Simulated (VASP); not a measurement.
Input of a VASP 6.6.1 run:

The input POSCAR:

```
ZnAg
1.0
    1.6695203137     -2.2216710025      0.0000000000
    1.6695203137      2.2216710025      0.0000000000
    0.0000000000      0.0000000000      4.2388920506
Zn Ag
1 1
Direct
    0.5000000000      0.5000000000      0.5000000000
    0.0000000000      0.0000000000      0.0000000000
```

File INCAR.step1:

```
SYSTEM = ZnAg
PREC = Accurate ; ENCUT = 550
ISMEAR = -1 ; SIGMA = 0.05
LREAL = .False. ; LASPH = .True.
NELM = 120 ; NBANDS = 18
GGA = PE ; ALGO = Normal
EDIFF = 1E-5 ; LWAVE = .True.
LCHARG = .False. ; GGA_COMPAT = .False.
```

Contents of INCAR.step2:

```
SYSTEM = ZnAg
PREC = Accurate ; ENCUT = 550
EDIFF = 1E-6 ; ISMEAR = -1
SIGMA = 0.05 ; LREAL = .False.
LASPH = .True. ; NELM = 120
ALGO = Normal ; ISIF = 2
LWAVE = .False. ; LCHARG = .False.
METAGGA = R2SCAN ; LMIXTAU = .True.
NBANDS = 18 ; ISTART = 1
GGA_COMPAT = .False.
```

File KPOINTS:

```
Automatic mesh
0
Gamma
  9 9 5
  0 0 0
```

Potentials or basis: VASP PAW PBE potentials, release 64 (Zn, Ag).

Run with:

```bash
$ cat potpaw_PBE.64/Zn/POTCAR potpaw_PBE.64/Ag/POTCAR > POTCAR
$ cp INCAR.step1 INCAR
$ mpirun -np 1 vasp_std > vasp.out
$ cp INCAR.step2 INCAR
$ mpirun -np 1 vasp_std > vasp.out
```

(1) Predict the pressure.

(2) Predict the band gap on the k mesh.

Results:

(1) 0.2 GPa.

(2) zero (an odd number of electrons rules out a gap without spin polarisation).

Caveat: the PAW data sets were made with another functional, which shifts forces and pressure a little.

Time and hardware: the r2SCAN single point behind this (2 atoms in its input) took 48 s of wall time on one MPI rank of Intel Xeon 6975P-C (Granite Rapids). The host was shared with other jobs, which can slow a run.
